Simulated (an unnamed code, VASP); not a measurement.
# MgO (Periclase) in two plane-wave programs

One calculation is typed for both programs; each brings its own data sets and cutoff. How far apart do they land?

Main program and level: unnamed code; plane waves, with VASP 6.6.1 beside it; band structure at B3LYP and band structure at PBE-EpsX.

The database entry behind the starting cell differs from later determinations by our own check (about 0.1 % long), so it need not match the best structure at ambient conditions.

## Step 1: Set-up

The structure is cubic, space group Fm-3m (No. 225). The conventional cell has a = 4.217 Å, b = 4.217 Å, c = 4.217 Å, α = 90.00°, β = 90.00°, γ = 90.00°. Nearest to Mg lie 6 O at 2.11 Å. Nearest to O lie 6 Mg at 2.11 Å. Farther neighbours and most contacts between anions are not listed.

Structure file:

```cif
data_structure
_symmetry_space_group_name_H-M 'Fm-3m'
_symmetry_Int_Tables_number 225
_cell_length_a 4.2170
_cell_length_b 4.2170
_cell_length_c 4.2170
_cell_angle_alpha 90.000
_cell_angle_beta 90.000
_cell_angle_gamma 90.000
_cell_volume 74.99
loop_
_atom_site_label
_atom_site_type_symbol
_atom_site_symmetry_multiplicity
_atom_site_Wyckoff_symbol
_atom_site_fract_x
_atom_site_fract_y
_atom_site_fract_z
_atom_site_occupancy
Mg1 Mg 4 a 0.00000 0.00000 0.00000 1
O1 O 4 b 0.50000 0.00000 0.00000 1
```

## Step 2: VASP: band structure, B3LYP

Levels along a path test the potential and the projectors away from the mesh points.

Lines of VASP's logs that name or quote its potential files are left out.

Input file INCAR:

```
SYSTEM = MgO
PREC = Accurate
ENCUT = 520
EDIFF = 1E-06
NELM = 100
ISMEAR = 0
SIGMA = 0.02
LREAL = .FALSE.
ALGO = Normal
LHFCALC = .TRUE.
AEXX = 0.2
GGA = B3
AGGAX = 0.72
AGGAC = 0.81
ALDAC = 0.19
LASPH = .TRUE.
NBANDS = 10
PRECFOCK = Fast
HFRCUT = -1
LORBIT = 11
LWAVE = .FALSE.
LCHARG = .FALSE.
KPAR = 4
```

Input file POSCAR:

```
MgO
1.0
    0.0000000000      2.1085000000      2.1085000000
    2.1085000000      0.0000000000      2.1085000000
    2.1085000000      2.1085000000      0.0000000000
Mg O
1 1
Direct
    0.0000000000      0.0000000000      0.0000000000
    0.5000000000      0.5000000000      0.5000000000
```

Input file KPOINTS:

```
Automatic mesh
0
Gamma
6 6 6
0 0 0
```

Input file KPOINTS_OPT:

```
Line mode
6
Line-mode
Reciprocal
  0.00000000   0.00000000   0.00000000 GAMMA
  0.50000000   0.00000000   0.50000000 X

  0.50000000   0.00000000   0.50000000 X
  0.50000000   0.25000000   0.75000000 W

  0.50000000   0.25000000   0.75000000 W
  0.37500000   0.37500000   0.75000000 K

  0.37500000   0.37500000   0.75000000 K
  0.00000000   0.00000000   0.00000000 GAMMA

  0.00000000   0.00000000   0.00000000 GAMMA
  0.50000000   0.50000000   0.50000000 L

  0.50000000   0.50000000   0.50000000 L
  0.62500000   0.25000000   0.62500000 U

  0.62500000   0.25000000   0.62500000 U
  0.50000000   0.25000000   0.75000000 W

  0.50000000   0.25000000   0.75000000 W
  0.50000000   0.50000000   0.50000000 L

  0.50000000   0.50000000   0.50000000 L
  0.37500000   0.37500000   0.75000000 K

  0.62500000   0.25000000   0.62500000 U
  0.50000000   0.00000000   0.50000000 X
```

The projector-augmented-wave data sets are Mg and O (PBE family, release 64).

Run with:

```
$ mpirun -np 4 vasp_std
```

Numbers of over 12 decimals in the logs are rounded to 6 here.

Output:

```text
[banner, memory and clock lines left out]
running    4 mpi-ranks, on    1 nodes
 distrk:  each k-point on    1 cores,    4 groups
 distr:  one band on    1 cores,    1 groups

 POSCAR found type information on POSCAR MgO
 POSCAR found :  2 types and       2 ions
|                                                                             |
|               ----> ADVICE to this user running VASP <----                  |
|                                                                             |
|     You enforced a specific xc type in the INCAR file but a different       |
|     [... a line on the potential file left out ...]
|     I HOPE YOU KNOW WHAT YOU ARE DOING!                                     |
|                                                                             |

 LDA part: xc-table for (Slater(with rela. corr.)+VWN3), standard interpolation
 found WAVECAR, reading the header
 POSCAR, INCAR and KPOINTS ok, starting setup
 FFT: planning ... GRIDC
 FFT: planning ... GRID_SOFT
 FFT: planning ... GRID
 HFRCUT set to (new)   9.887929
 reading WAVECAR
 the WAVECAR file was read successfully
 initial charge from wavefunction
 entering main loop
       N       E                     dE             d eps       ncg     rms          rms(c)
DAV:   1    -0.138259751929E+02   -0.13826E+02   -0.48368E-01   320   0.315E+00    0.690E-01
DAV:   2    -0.138146226401E+02    0.11353E-01   -0.34724E-02   330   0.135E+00    0.192E-01
DAV:   3    -0.138150352122E+02   -0.41257E-03   -0.11130E-02   328   0.667E-01    0.149E-01
DAV:   4    -0.138151165868E+02   -0.81375E-04   -0.90344E-05   326   0.103E-01    0.879E-02
DAV:   5    -0.138150829165E+02    0.33670E-04   -0.18755E-04   332   0.111E-01    0.385E-02
DAV:   6    -0.138150879709E+02   -0.50544E-05   -0.11463E-05   332   0.352E-02    0.217E-02
DAV:   7    -0.138150884762E+02   -0.50533E-06   -0.35039E-06   320   0.144E-02
   1 F= -.13815088E+02 E0= -.13815088E+02  d E =-.299010E-50
 Start KPOINTS_OPT (optional k-point list driver)
k-point batch [1-16\60]
       N       E                     dE             ncg
DAV:   1    -0.325912861509E+02   -0.52031E+04      384
DAV:   2    -0.482014466332E+03   -0.44942E+03      370
DAV:   3    -0.494879834121E+03   -0.12865E+02      368
DAV:   4    -0.494969261862E+03   -0.89428E-01      366
DAV:   5    -0.494969479262E+03   -0.21740E-03      366
DAV:   6    -0.494969480117E+03   -0.85424E-06      372
[...]
k-point batch [49-60\60]
       N       E                     dE             ncg
DAV:   1     0.146779956692E+04   -0.45287E+04      256
DAV:   2     0.109061568140E+04   -0.37718E+03      286
DAV:   3     0.107876143748E+04   -0.11854E+02      274
DAV:   4     0.107867380630E+04   -0.87631E-01      278
DAV:   5     0.107867360568E+04   -0.20062E-03      282
DAV:   6     0.107867360488E+04   -0.79741E-06      288
```

From OUTCAR (step 2):

```text
ion  position               nearest neighbor table
   1  0.000  0.000  0.000-   2 2.11   2 2.11   2 2.11   2 2.11   2 2.11   2 2.11
   2  0.500  0.500  0.500-   1 2.11   1 2.11   1 2.11   1 2.11   1 2.11   1 2.11

  LATTYP: Found a face centered cubic cell.
 ALAT       =     4.2170000000

 Subroutine GETGRP returns: Found 48 space group operations
 (whereof 48 operations were pure point group operations)

The static configuration has the point symmetry O_h .

 Found     16 irreducible k-points:

   k-points           NKPTS =     16   k-points in BZ     NKDIM =    216   number of bands    NBANDS=     10

   dimension x,y,z NGX =    24 NGY =   24 NGZ =   24
   dimension x,y,z NGXF=    48 NGYF=   48 NGZF=   48

   ENCUT  =  520.0 eV  38.22 Ry    6.18 a.u.   5.54  5.54  5.54*2*pi/ulx,y,z

   NELECT =       8.0000    total number of electrons

 k-points in reciprocal lattice and weights: Automatic mesh
   0.00000000  0.00000000  0.00000000       0.005
   0.16666667  0.00000000  0.00000000       0.037
   0.33333333  0.00000000  0.00000000       0.037
   0.50000000  0.00000000  0.00000000       0.019
   0.16666667  0.16666667  0.00000000       0.028
   0.33333333  0.16666667  0.00000000       0.111
   0.50000000  0.16666667  0.00000000       0.111
  -0.33333333  0.16666667  0.00000000       0.111
  -0.16666667  0.16666667  0.00000000       0.056
[...]
-0.33333333  0.33333333  0.16666667       0.111
  -0.33333333  0.50000000  0.16666667       0.056

  exchange ACFDT corr.  =         0.00000000  see jH, gK, PRB 81, 115126

 average (electrostatic) potential at core
       1 -31.4151       2 -64.2073

 E-fermi :   2.1652

 k-point     1 :       0.0000    0.0000    0.0000
  band No.  band energies     occupation
      1     -16.4187      2.00000
      2       1.9578      2.00000
      3       1.9578      2.00000
      4       1.9578      2.00000
      5       8.8962      0.00000
      6      20.0966      0.00000
      7      20.0966      0.00000
      8      20.0966      0.00000
      9      24.4436      0.00000
    ...

 k-point     2 :       0.1667    0.0000    0.0000
  band No.  band energies     occupation
      1     -16.1274      2.00000
      2       0.4459      2.00000
      3       1.7725      2.00000
      4       1.7725      2.00000
      5      10.3272      0.00000
      6      17.8607      0.00000
      7      20.6849      0.00000
      8      20.6849      0.00000
      9      24.4995      0.00000
    ...

 k-point     3 :       0.3333    0.0000    0.0000
  band No.  band energies     occupation
      1     -15.4741      2.00000
      2      -1.8257      2.00000
      3       1.4264      2.00000
      4       1.4264      2.00000
      5      11.9363      0.00000
      6      16.7782      0.00000
      7      20.8536      0.00000
      8      20.8536      0.00000
      9      25.3085      0.00000
    ...

  energy-cutoff  :      520.00
  volume of cell :       18.75
      direct lattice vectors                 reciprocal lattice vectors
     0.000000000  2.108500000  2.108500000    -0.237135404  0.237135404  0.237135404
     2.108500000  0.000000000  2.108500000     0.237135404 -0.237135404  0.237135404
     2.108500000  2.108500000  0.000000000     0.237135404  0.237135404 -0.237135404

 POSITION                                       TOTAL-FORCE (eV/Angst)
 -----------------------------------------------------------------------------------
      0.00000      0.00000      0.00000        -0.000000      0.000000      0.000000
      2.10850      2.10850      2.10850         0.000000     -0.000000     -0.000000
 -----------------------------------------------------------------------------------
    total drift:                               -0.000000      0.000000      0.000000

  FREE ENERGIE OF THE ION-ELECTRON SYSTEM (eV)
  ---------------------------------------------------
  free  energy   TOTEN  =       -13.8150884762 eV

  energy  without entropy=      -13.8150884762  energy(sigma->0) =      -13.81508848

 total charge
# of ion       s       p       d       tot
------------------------------------------
    1        0.143   0.176   0.078   0.397
    2        1.538   3.598   0.000   5.136
--------------------------------------------------
tot          1.681   3.774   0.078   5.533

[... 3 further parts left out ...]
```

## Step 3: unnamed code: band structure, B3LYP

The unnamed code runs on its default PAW (the set named soft_2) files.

The same cell, functional (in two slightly different forms), mesh and smearing now go to the unnamed code, which takes its cutoff from its data sets.

Input file input.yaml:

```yaml
crystal:
  lattice:
    - [0.0, 2.1085, 2.1085]
    - [2.1085, 0.0, 2.1085]
    - [2.1085, 2.1085, 0.0]
  atoms:
    - { symbol: Mg, position: [0.0, 0.0, 0.0] }
    - { symbol: O, position: [0.5, 0.5, 0.5] }
hamiltonian:
  xc: b3lyp
  pseudopotentials: { kind: paw }
kpoints:
  mp_grid: { grid: [6, 6, 6] }
  band_path:
    path:
      - [0.0, 0.0, 0.0]
      - [0.5, 0.0, 0.5]
      - [0.5, 0.2, 0.7]
      - [0.4, 0.35, 0.75]
      - [0.15, 0.15, 0.3]
      - [0.2, 0.2, 0.2]
      - [0.55, 0.4, 0.55]
      - [0.6, 0.25, 0.65]
      - [0.5, 0.25, 0.75]
      - [0.5, 0.5, 0.5]
      - [0.375, 0.375, 0.75]
      - [0.5, 0.0, 0.5]
    npoints: 1
scf:
  occupations: { method: gaussian, width: 0.02 }
  n_extra_bands: 7
output:
  forces: true
  stress: true
  eigenvalues: true
  write_density: true
  write_potential: true
  elf: true
  volumetric_format: npy
```

Run with:

```
$ dft run input.yaml --threads 4 --pin off --max-ram 9216MiB --backend cpu --events-out ev --progress --plain --runs-dir out
```

Output:

```text
Warning: output.stress: scf.convergence.dr2_threshold = 1e-7 eV (the SCF's general default) is looser than the 2e-10 eV advised for a printed stress (1e-10 eV for each atom of the cell: 2). What an SCF threshold leaves in a stress goes as its square root, and in the free energy as the threshold itself, and one threshold admits the most on a small cell: [figures from the program's tests cut] Set scf.convergence.dr2_threshold to 2e-10 eV or tighter. The threshold is an SCF's pass mark: one that does not reach it within its budget of iterations ends unconverged, or closes short of it on a stop that the run arms, and scf.convergence.dr2_threshold's page says what that costs each kind of run
Warning: output.stress: scf.exx.energy_threshold = 1e-6 eV is looser than the 2e-8 eV advised for a stress under a hybrid functional (1e-8 eV for each atom of the cell: 2). Every SCF of the exchange loop can meet its threshold on dr2 while the loop round them stops early: no threshold on dr2 bounds what that leaves in the stress. Set scf.exx.energy_threshold to 2e-8 eV or tighter. The threshold is the loop's pass mark: a loop that does not reach it within its budget of cycles ends unconverged, and scf.exx.energy_threshold's page has the law
scf.n_extra_bands = 7 over 8 filled bands (N_el = 16.0): the run solves 15 bands
Engine: dft, aarch64-unknown-linux-gnu
Pseudopotentials: kind: paw
Pseudopotential: Mg, paw, valence charge 10, recommended cutoff 420 eV (normal), Mg.paw
Pseudopotential: O, paw, valence charge 6, recommended cutoff 420 eV (normal), O.paw
Functional definition: B3LYP
  parameter a0 = 0.2
  parameter ax = 0.72
  parameter ac = 0.81
  exchange = (1 - a0 - ax)*slater_x + ax*b88_x + a0*exact_x
  correlation = (1 - ac)*vwn_rpa_c + ac*lyp_c
Crystal: 2 atoms, lattice volume = 18.748 Å³
Basis set: ecut = 420 eV, 339 PW (Γ), exchange–correlation on 40×40×40 points (8 copies of the dense FFT grid, shifted against one another)
Bands: 15, of which v1, the nominal top of the filled ones, is band 8 counted from 1 (7 counted from 0)
Symmetry: 48 space group operations
Space group: Fm-3m (ITA 225), of the structure as read, at distance tolerance 2.7e-5 Å
k-points: 16 of 216
Non-local potential: Mg, projectors of the file, l = 0: 3, l = 1: 2, l = 2: 1
Non-local potential: O, projectors of the file, l = 0: 2, l = 1: 2, l = 2: 1
PAW form: soft (Blöchl's): semilocal exchange-correlation on the pseudo side does not see the compensation charge
PAW frozen core: Mg, regenerated for the run's functional, and the local potential with it (the file was generated under x = pbe(κ = 0.804, μ = 0.219515), c = pbe(β = 0.066725))
PAW frozen core: O, regenerated for the run's functional, and the local potential with it (the file was generated under x = pbe(κ = 0.804, μ = 0.219515), c = pbe(β = 0.066725))
PAW one-centre angular grid: Mg, 110 points (default); XC on 64 Gauss nodes
PAW one-centre angular grid: O, 110 points (default); XC on 64 Gauss nodes
Initial density: superposition of atomic densities (neutral atoms: chi_scale 0, normalization atom), corrected by the library's trained network
Initial wavefunctions: pseudopotential atomic-orbital guess
Functional: x = 0.1 slater + 0.9 b88, c = 0.19 vwn_rpa + 0.81 lyp, warm-up for x = 0.08 slater + 0.72 b88 + 0.2 exact, c = 0.19 vwn_rpa + 0.81 lyp
SCF iter   1: F=—  HF=-2499.264055 eV  |F-HF|=—  |Δ(HF+E_count)|=         —  Δρ=1.75e-2  dr2=4.03e-2  ethr=1.77e-3  ⟨swp⟩=6.8  Hψ=1074  notcnv=0
preconditioner: auto → none  [insulator: Δε(μ)=5.113 eV  Ē_g=22.802 eV  σ=0.020 eV  W_gap=1.00  n_scr=8 (ndim 8)  ℏωp=24.3 eV  f_vac=0.000  D(μ)=0.00/eV (n_scr^D=0)]
iter 2 solved again at ethr=2.29e-5 eV; its pass at ethr=2.52e-4 eV (dr2=3.67e-3 eV) is discarded
SCF iter   2: F=—  HF=-2499.253311 eV  |F-HF|=—  |Δ(HF+E_count)|=   1.07e-2  Δρ=4.66e-3  dr2=3.59e-3  ethr=2.29e-5  ⟨swp⟩=2.6  Hψ=979  notcnv=0  defer=5
SCF iter   3: F=-2499.252474 eV  HF=-2499.252469 eV  |F-HF|=5.41e-6  |Δ(HF+E_count)|=   8.42e-4  Δρ=6.32e-4  dr2=4.85e-5  ethr=2.24e-5  ⟨swp⟩=3.1  Hψ=533  notcnv=0  defer=3
SCF 1 stopped early in 3 iterations: F = -2499.252474 eV  dr2 = 4.85e-5
  greatest PAW one-centre occupation: 1.000 electrons in one spin orbital (limit 2), on the Mg atom at site 0 (counted from 0), in its partial waves of l = 0
Initial density: handed on by an earlier stage of this run
Initial wavefunctions: those handed on with the density
Functional: x = 0.08 slater + 0.72 b88 + 0.2 exact, c = 0.19 vwn_rpa + 0.81 lyp
Frozen-core exchange: fock
SCF iter   1: F=—  HF=-2500.092218 eV  |F-HF|=—  |Δ(HF+E_count)|=         —  Δρ=6.52e-3  dr2=5.10e-3  ethr=3.03e-6  ⟨swp⟩=4.9  Hψ=967  notcnv=0
preconditioner: auto → none  [insulator: Δε(μ)=6.960 eV  Ē_g=25.432 eV  σ=0.020 eV  W_gap=1.00  n_scr=8 (ndim 8)  ℏωp=24.3 eV  f_vac=0.000  D(μ)=0.00/eV (n_scr^D=0)]
SCF iter   2: F=—  HF=-2500.090319 eV  |F-HF|=—  |Δ(HF+E_count)|=   1.90e-3  Δρ=3.27e-3  dr2=9.00e-4  ethr=3.03e-6  ⟨swp⟩=3.0  Hψ=573  notcnv=0
SCF iter   3: F=—  HF=-2500.092061 eV  |F-HF|=—  |Δ(HF+E_count)|=   1.74e-3  Δρ=9.55e-4  dr2=9.05e-5  ethr=3.03e-6  ⟨swp⟩=3.2  Hψ=444  notcnv=0  defer=1
SCF iter   4: F=—  HF=-2500.092025 eV  |F-HF|=—  |Δ(HF+E_count)|=   3.59e-5  Δρ=1.40e-4  dr2=3.12e-6  ethr=4.98e-7  ⟨swp⟩=2.6  Hψ=398  notcnv=0
SCF iter   5: F=-2500.092036 eV  HF=-2500.092035 eV  |F-HF|=9.00e-7  |Δ(HF+E_count)|=   1.02e-5  Δρ=5.48e-5  dr2=7.28e-7  ethr=1.03e-8  ⟨swp⟩=3.2  Hψ=565  notcnv=0
SCF 2 stopped early in 5 iterations: F = -2500.092036 eV  dr2 = 7.28e-7
  greatest PAW one-centre occupation: 1.000 electrons in one spin orbital (limit 2), on the Mg atom at site 0 (counted from 0), in its partial waves of l = 1
hybrid outer 1: dexx = +2.147e-3 eV, tail = 1.99e-5 eV
Frozen-core exchange: fock
SCF iter   1: F=—  HF=-2500.092049 eV  |F-HF|=—  |Δ(HF+E_count)|=         —  Δρ=5.91e-5  dr2=5.89e-7  ethr=6.22e-7  ⟨swp⟩=2.9  Hψ=505  notcnv=0
preconditioner: auto → none  [insulator: Δε(μ)=6.963 eV  Ē_g=25.396 eV  σ=0.020 eV  W_gap=1.00  n_scr=8 (ndim 8)  ℏωp=24.3 eV  f_vac=0.000  D(μ)=0.00/eV (n_scr^D=0)]
SCF iter   2: F=—  HF=-2500.092049 eV  |F-HF|=—  |Δ(HF+E_count)|=   2.15e-7  Δρ=2.21e-5  dr2=4.97e-8  ethr=3.61e-9  ⟨swp⟩=3.1  Hψ=458  notcnv=0
SCF iter   3: F=—  HF=-2500.092049 eV  |F-HF|=—  |Δ(HF+E_count)|=   1.31e-8  Δρ=8.50e-6  dr2=2.11e-8  ethr=2.38e-10  ⟨swp⟩=3.0  Hψ=438  notcnv=0
SCF iter   4: F=-2500.092049 eV  HF=-2500.092049 eV  |F-HF|=6.72e-9  |Δ(HF+E_count)|=   4.58e-8  Δρ=7.04e-6  dr2=7.14e-9  ethr=7.69e-11  ⟨swp⟩=3.2  Hψ=532  notcnv=0  defer=1
SCF 3 converged in 4 iterations: F = -2500.092049 eV  dr2 = 7.14e-9
  Residual-converged pass: ⟨swp⟩=2.5  Hψ=391  notcnv=0  max |occ|·‖R‖ = 2.2e-6 eV (tolerance 2.4e-6 eV)  dr2=7.11e-9  dr2_onsite=7.76e-10  max |Δocc| = 0.0e0
hybrid outer 2: dexx = +6.299e-8 eV, tail = 1.89e-8 eV, Δε = 2.77e-3 eV (about 1.95e-4 eV left of the loop's levels)
NSCF: frozen V_eff on 12 k-points
hybrid SCF converged: 2 outer / 9 inner (+3 warm-up), last move |dexx| = 6.30e-8 eV, tail = 1.89e-8 eV
Stability not checked: this state was not tested for a lower state beside it, because the functional holds exact exchange (a hybrid, or Hartree-Fock), whose exchange loop this test does not read (fock_operator; see scf.lower_state_search)
Free energy (F): -2500.092049 eV
Frozen-core exchange: fock
Harris-Foulkes:  -2500.092049 eV  (|F-HF|=6.72e-9)
Internal energy: -2500.092049 eV  (E = F + TS)
E sigma→0 (E₀):  -2500.092049 eV
Fermi energy:    10.359515 eV
--- Per-component energies (eV) ---
  E_band       = -336.974785
  E_kinetic    = 257.216871
  E_local      = -1604.461611  (includes V_loc(G=0)·N_el)
  E_nonlocal   = 139.541220
  E_hartree    = 557.300115
  E_xc         = -86.329429
  E_vxc        = -110.018728  (∫ρ·V_xc dr)
  E_exx        = -62.575251  (= α·E_x^exact, valence–valence)
  E_paw        = -412.905573  (= ΣΔE_a)
  E_vpaw       = -8.706555  (= ΣTr[D̂ρ^β])
  E_aug_tail   = 0.002577  (compensation charges beyond the density's cutoff)
  E_ewald      = -1287.856876
  E_core_change = -0.024091  (= ΣΔE_core)
  E_smearing   = -0.000000  (= −TS)
  E_closure    = 0.000000  (closes the sum)
  Σ components = -2500.092049   (vs F -2500.092049, Δ=0.00e0)
--- Forces (eV/Å), atoms counted from 1 ---
  atom   1  Mg    -0.00000000     0.00000000    -0.00000000
  atom   2  O      0.00000000    -0.00000000     0.00000000
  max |Σ_I F_I| component: 1.74e-29 eV/Å
--- Stress (GPa, compression-positive) ---
        0.683195       0.000000       0.000000
        0.000000       0.683195       0.000000
       -0.000000       0.000000       0.683195
  P = ⅓ Tr σ = 0.6832 GPa (6.832 kbar)
--- Band table (eV; the first three rows and the last of 16) ---
  k-point 0: bands = [... 4 lower, -11.5011, 6.8784, 6.8784, 6.8784, 13.8406, 25.0013, 25.0013, 25.0013, ... 3 higher]
  k-point 1: bands = [... 4 lower, -11.2013, 5.3695, 6.6927, 6.6927, 15.2700, 22.7777, 25.5940, 25.5940, ... 3 higher]
  k-point 2: bands = [... 4 lower, -10.5314, 3.1048, 6.3467, 6.3467, 16.8769, 21.7074, 25.7981, 25.7981, ... 3 higher]
  k-point 15: bands = [... 4 lower, -9.8738, 3.2224, 4.5701, 5.1351, 19.8411, 20.5480, 21.9314, 25.8422, ... 3 higher]
```

Elapsed: 7.4 s, on 4 threads of Arm Neoverse V2, shared host; peak memory 0.54 GiB.

Reading the cycles: dr2 is the Hartree energy of the density residual (eV), the measure of convergence; HF is the Harris–Foulkes estimate of the energy, which meets the free energy F at convergence.

(Continued in part 2 of 2.)

[Lines on the potential files, build, host, timing and source positions are cut from VASP's logs without a mark.]

[Logs are printed without paths, hosts, clocks, repeated set-up lines and the standing remarks that a program may print on its own settings, such as how far it seeks lower states.]

[Hosts, paths, dates, database ids (printed as entryN), source tags and the programs' standing remarks are cut or masked in the printed files.]
